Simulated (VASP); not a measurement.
A run of VASP 6.6.1:

INCAR

```
SYSTEM = BeNi
ADDGRID = .FALSE.
ALGO = Normal
EDIFF = 1E-8
ENCUT = 900
ISIF = 2
ISMEAR = 1
ISPIN = 2
LASPH = .TRUE.
LCHARG = .FALSE.
LMAXMIX = 4
LMIXTAU = .TRUE.
LORBIT = 11
LREAL = .FALSE.
LWAVE = .FALSE.
MAGMOM = 1 0
METAGGA = R2SCAN
NBANDS = 17
NELM = 100
PREC = Accurate
SIGMA = 0.05
```

File KPOINTS:

```
k-points
0
G
  11 11 11
  0 0 0
```

Contents of POSCAR:

```
BeNi
1.0
    2.5869995900      0.0000000000      0.0000000000
    0.0000000000      2.5869995900      0.0000000000
    0.0000000000      0.0000000000      2.5869995900
Ni Be
1 1
Direct
    0.5000000000      0.5000000000      0.5000000000
    0.0000000000      0.0000000000      0.0000000000
```

Potentials or basis: VASP PAW PBE potentials, release 64 (Ni, Be).

Launch:

```sh
$ cat potpaw_PBE.64/Ni/POTCAR potpaw_PBE.64/Be/POTCAR > POTCAR
$ mpirun -np 1 vasp_std > vasp.out
```

Hardware: 1 thread of Intel(R) Xeon(R) 6975P-C (Granite Rapids), on a shared host.

Task: How long does it take, and how much memory?

Result: Run time: 3.4 min on 1 thread of Intel(R) Xeon(R) 6975P-C (Granite Rapids) (shared host), peak memory 0.22 GiB. Counts: scf iterations 18, k points 56.
